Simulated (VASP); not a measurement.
# ScF3 (Pm-3m) in VASP: relaxation of the atoms with r2SCAN

Aim: the relaxation of the atoms of ScF3 with r2SCAN.

Everything below comes from runs of VASP 6.6.1. Logs are shortened: lines on timing, memory, paths and dates and some standing lists are left out, and cuts for length are marked.

## Step 1: The cell of the first run

The structure is cubic, space group Pm-3m (No. 221). Conventional cell: a = 4.033 Å, b = 4.033 Å, c = 4.033 Å, α = 90.00°, β = 90.00°, γ = 90.00°. Within 2.7 Å of Sc (site symmetry m-3m) lie 6 F at 2.02 Å. Within 2.7 Å of F (site symmetry 4/mmm) lie 2 Sc at 2.02 Å.

## Step 2: Relaxation of the atoms, r2SCAN

The input, POSCAR:

```
ScF3
1.0
    4.0333724300      0.0000000000      0.0000000000
    0.0000000000      4.0333724300      0.0000000000
    0.0000000000      0.0000000000      4.0333724300
Sc F
1 3
Direct
    0.0000000000      0.0000000000      0.0000000000
    0.5000000000      0.0000000000      0.0000000000
    0.0000000000      0.5000000000      0.0000000000
    0.0000000000      0.0000000000      0.5000000000
```

The input, INCAR.step1:

```
PREC     = Accurate       # precision mode
ENCUT    = 520            # plane-wave cutoff, eV
ISMEAR   = -1             # smearing method
SIGMA    = 0.02           # smearing width, eV
LREAL    = False          # projectors in reciprocal space
LASPH    = True           # aspherical terms in the spheres
NELM     = 60             # most SCF steps
GGA      = PE             # functional
ALGO     = Normal         # electronic algorithm
EDIFF    = 1E-4           # SCF threshold, eV
LWAVE    = True           # write WAVECAR
LCHARG   = False          # write CHGCAR
```

The input, INCAR.step2:

```
PREC     = Accurate       # precision mode
ENCUT    = 520            # plane-wave cutoff, eV
EDIFF    = 1E-7           # SCF threshold, eV
ISMEAR   = -1             # smearing method
SIGMA    = 0.02           # smearing width, eV
LREAL    = False          # projectors in reciprocal space
LASPH    = True           # aspherical terms in the spheres
NELM     = 60             # most SCF steps
ALGO     = Normal         # electronic algorithm
ISIF     = 2              # what is computed and relaxed
LWAVE    = False          # write WAVECAR
LCHARG   = False          # write CHGCAR
METAGGA  = R2SCAN         # meta-GGA
LMIXTAU  = True         
IBRION   = 2              # ionic algorithm
NSW      = 50             # ionic steps
EDIFFG   = -0.01          # ionic threshold
ISTART   = 1
```

The input, KPOINTS:

```
Automatic mesh
0
Gamma
  8 8 8
```

Potentials or basis: VASP PAW PBE potentials, release 64 (Sc_sv, F).

Started as:

```
$ cat potpaw_PBE.64/Sc_sv/POTCAR potpaw_PBE.64/F/POTCAR > POTCAR
$ cp INCAR.step1 INCAR
$ mpirun -np 1 vasp_std > vasp.out
$ cp INCAR.step2 INCAR
$ mpirun -np 1 vasp_std > vasp.out
```

OUTCAR:

```text
PREC = Accurate
   ENCUT = 520
   EDIFF = 1E-7
   ISMEAR = -1
   LREAL = False
   LASPH = True
   NELM = 60
   ISIF = 2
   METAGGA = R2SCAN
   IBRION = 2
   NSW = 50
   EDIFFG = -0.01
   ISTART = 1

 ion  position               nearest neighbor table
   1  0.000  0.000  0.000-   2 2.02   3 2.02   4 2.02   4 2.02   3 2.02   2 2.02
   2  0.500  0.000  0.000-   1 2.02   1 2.02
   3  0.000  0.500  0.000-   1 2.02   1 2.02
   4  0.000  0.000  0.500-   1 2.02   1 2.02

  LATTYP: Found a simple cubic cell.
 ALAT       =     4.0333724300

  Lattice vectors:

 A1 = (   4.0333724300,   0.0000000000,   0.0000000000)
 A2 = (   0.0000000000,   4.0333724300,   0.0000000000)
 A3 = (   0.0000000000,   0.0000000000,   4.0333724300)

Analysis of symmetry for initial positions (statically):
=====================================================================
 Subroutine PRICEL returns:
 Original cell was already a primitive cell.

 Routine SETGRP: Setting up the symmetry group for a
 simple cubic supercell.

 Subroutine GETGRP returns: Found 48 space group operations
 (whereof 48 operations were pure point group operations)
 out of a pool of 48 trial point group operations.

The static configuration has the point symmetry O_h .

Analysis of symmetry for dynamics (positions and initial velocities):
=====================================================================
 Subroutine PRICEL returns:
 Original cell was already a primitive cell.

 Routine SETGRP: Setting up the symmetry group for a
 simple cubic supercell.

 Subroutine GETGRP returns: Found 48 space group operations
 (whereof 48 operations were pure point group operations)
 out of a pool of 48 trial point group operations.

The dynamic configuration has the point symmetry O_h .

 Subroutine INISYM returns: Found 48 space group operations
 (whereof 48 operations are pure point group operations),
 and found     1 'primitive' translations

----------------------------------------------------------------------------------------

                                     Primitive cell

  volume of cell :      65.6153

  direct lattice vectors                    reciprocal lattice vectors
     4.033372430  0.000000000  0.000000000     0.247931481  0.000000000  0.000000000
     0.000000000  4.033372430  0.000000000     0.000000000  0.247931481  0.000000000
[... 84 lines left out ...]
   LNONCOLLINEAR =      F non collinear calculations
   LSORBIT =      F    spin-orbit coupling
   LASPH  =      T    aspherical Exc in radial PAW
   ENCUT  =  520.0 eV  38.22 Ry    6.18 a.u.   7.50  7.50  7.50*2*pi/ulx,y,z
   NELM   =     60;   NELMIN=  2; NELMDL=  0     # of ELM steps
   EDIFF  = 0.1E-06   stopping-criterion for ELM
   LREAL  =      F    real-space projection
   EDIFFG = -.1E-01   stopping-criterion for IOM
   NSW    =     50    number of steps for IOM
   IBRION =      2    ionic relax: 0-MD 1-quasi-New 2-CG
   NFREE  =      1    steps in history (QN), initial steepest desc. (CG)
   ISIF   =      2    stress and relaxation
   ISYM   =      2    0-nonsym 1-usesym 2-fastsym
   POTIM  = 0.5000    time-step for ionic-motion
   TEBEG  =    0.0;   TEEND  =   0.0 temperature during run
   PSTRESS=    0.0 pullay stress
   NELECT =      32.0000    total number of electrons
   NUPDOWN=      -1.0000    fix difference up-down
   EMIN   =  10.00;   EMAX   =-10.00  energy-range for DOS
   EFERMI =   0.00;   METHOD = LEGACY
   ISMEAR =    -1;   SIGMA  =   0.02  broadening in eV -4-tet -1-fermi 0-gaus
   EFERMI_NEDOS =   21; number of points for ismear=-14 and -15
   IALGO  =     38    algorithm
   IMIX   =      4    mixing-type and parameters
     AMIX     =   0.40;   BMIX     =  1.00
     AMIX_MAG =   1.60;   BMIX_MAG =  1.00
  volume/ion in A,a.u.               =      16.40       110.70
  Fermi-wavevector in a.u.,A,eV,Ry     =   1.288615  2.435129 22.592862  1.660528
  Thomas-Fermi vector in A             =   2.420558
   LORBIT       =      0    0 simple, 1 ext, 2 COOP (PROOUT), +10 PAW based schemes
   METAGGA = R2SCAN    functional components
   LHFCALC =     F    Hartree Fock is set to
   AEXX    =    0.0000 exact exchange contribution
   IVDW    =     0    specifies the selected vdW correction
   LEPSILON=     F    determine dielectric tensor
   LRPA    =     F    only Hartree local field effects (RPA)
 conjugate gradient relaxation of ions
 non-spin polarized calculation
  energy-cutoff  :      520.00
  volume of cell :       65.62
 maximum number of plane-waves:      1791
 NGX is ok and might be reduce to    30
   NGX = 15   NGY = 15   NGZ = 15

 number of electron      31.9999960 magnetization

 Free energy of the ion-electron system (eV)
  ---------------------------------------------------
  ext. energy  EPLUGINS =         0.00000000
  ---------------------------------------------------
  free energy    TOTEN  =       -37.62962001 eV

  energy without entropy =      -37.62962001  energy(sigma->0) =      -37.62962001

 E-fermi :  -3.6501     XC(G=0):  -8.5823

 val. band max:       -4.1419513683   @ k =   0.5000   0.5000   0.5000
 cond. band min:       2.8601237254   @ k =   0.0000   0.0000   0.0000
 fundamental gap:      7.0020750937
 Fermi energy:        -3.6500619640

 k-point     1 :       0.0000    0.0000    0.0000
  band No.  band energies     occupation
      1     -51.7933      2.00000
      2     -29.4781      2.00000
      3     -29.4781      2.00000
      4     -29.4781      2.00000
      5     -25.3088      2.00000
      6     -25.0602      2.00000
[... 541 lines left out ...]
     19       4.2558      0.00000
     20       5.4026      0.00000

 [... further k-points ...]
[... 5 lines left out ...]
  --------------------------------------------------------------------------------------
  -------------------------------------------------------------------------------------
  Total        0.2456627      0.2456627      0.2456627      0.0000000      0.0000000      0.0000000
  in kB        5.9985293      5.9985293      5.9985293      0.0000000      0.0000000      0.0000000
  external PRESSURE =       5.9985293 kB  Pullay stress =       0.0000000 kB

 VOLUME and BASIS-vectors are now :
 -----------------------------------------------------------------------------
  energy-cutoff  :      520.00
  volume of cell :       65.62
      direct lattice vectors                 reciprocal lattice vectors
     4.033372430  0.000000000  0.000000000     0.247931481  0.000000000  0.000000000
     0.000000000  4.033372430  0.000000000     0.000000000  0.247931481  0.000000000
     0.000000000  0.000000000  4.033372430     0.000000000  0.000000000  0.247931481

 POSITION                                       TOTAL-FORCE (eV/Angst)
 -----------------------------------------------------------------------------------
      0.00000      0.00000      0.00000         0.000000      0.000000      0.000000
      2.01669      0.00000      0.00000         0.000000      0.000000      0.000000
      0.00000      2.01669      0.00000         0.000000      0.000000      0.000000
      0.00000      0.00000      2.01669         0.000000      0.000000      0.000000
 -----------------------------------------------------------------------------------
    total drift:                                0.000000      0.000000      0.000000

  FREE ENERGIE OF THE ION-ELECTRON SYSTEM (eV)
  ---------------------------------------------------
  free  energy   TOTEN  =       -37.6296200086 eV

  energy  without entropy=      -37.6296200086  energy(sigma->0) =      -37.62962001

 reached required accuracy - stopping structural energy minimisation
```

OUTCAR.step1:

```text
PREC = Accurate
   ENCUT = 520
   ISMEAR = -1
   LREAL = False
   LASPH = True
   NELM = 60
[... 779 lines left out ...]
      2.01669      0.00000      0.00000         0.000000      0.000000      0.000000
      0.00000      2.01669      0.00000         0.000000      0.000000      0.000000
      0.00000      0.00000      2.01669         0.000000      0.000000      0.000000
 -----------------------------------------------------------------------------------
    total drift:                                0.000000      0.000000      0.000000

  FREE ENERGIE OF THE ION-ELECTRON SYSTEM (eV)
  ---------------------------------------------------
  free  energy   TOTEN  =       -27.5315109311 eV

  energy  without entropy=      -27.5315109311  energy(sigma->0) =      -27.53151093
```

Run time: 2.9 min. Hardware: 1 thread of Intel Xeon 8481C, shared host; peak memory 0.19 GiB.

Results:

- Free energy: -37.6296 eV
- Pressure after relaxing: 0.6 GPa
- Band gap on the k mesh: 7.00 eV (least direct gap 7.52 eV)

Final structure:
```
Sc F
1.0
     4.03337    0.00000    0.00000
     0.00000    4.03337    0.00000
     0.00000    0.00000    4.03337
Sc F
1 3
Cartesian
  0.0000 0.0000 0.0000
  2.0167 0.0000 0.0000
  0.0000 2.0167 0.0000
  0.0000 0.0000 2.0167
```

Levels at points of the mesh, in eV from the valence-band top:
| k point | band 14 | band 15 | band 16 | band 17 | band 18 | band 19 |
| --- | --- | --- | --- | --- | --- | --- |
| (0.00, 0.00, 0.00) | -0.52 | -0.52 | -0.52 | 7.00 | 7.00 | 7.00 |
| (0.50, 0.00, 0.00) | -0.68 | -0.53 | -0.53 | 7.04 | 7.84 | 7.84 |
| (0.50, 0.50, 0.00) | -0.91 | -0.91 | 0.00 | 7.88 | 7.88 | 8.49 |
| (0.50, 0.50, 0.50) | 0.00 | 0.00 | 0.00 | 8.53 | 8.53 | 8.53 |

Caveat: the relaxation stopped at its first step, so nothing moved; the PAW data sets were made with another functional, which shifts forces and pressure a little. r2SCAN opens gaps a little over a GGA but as a rule still falls short of measured ones.
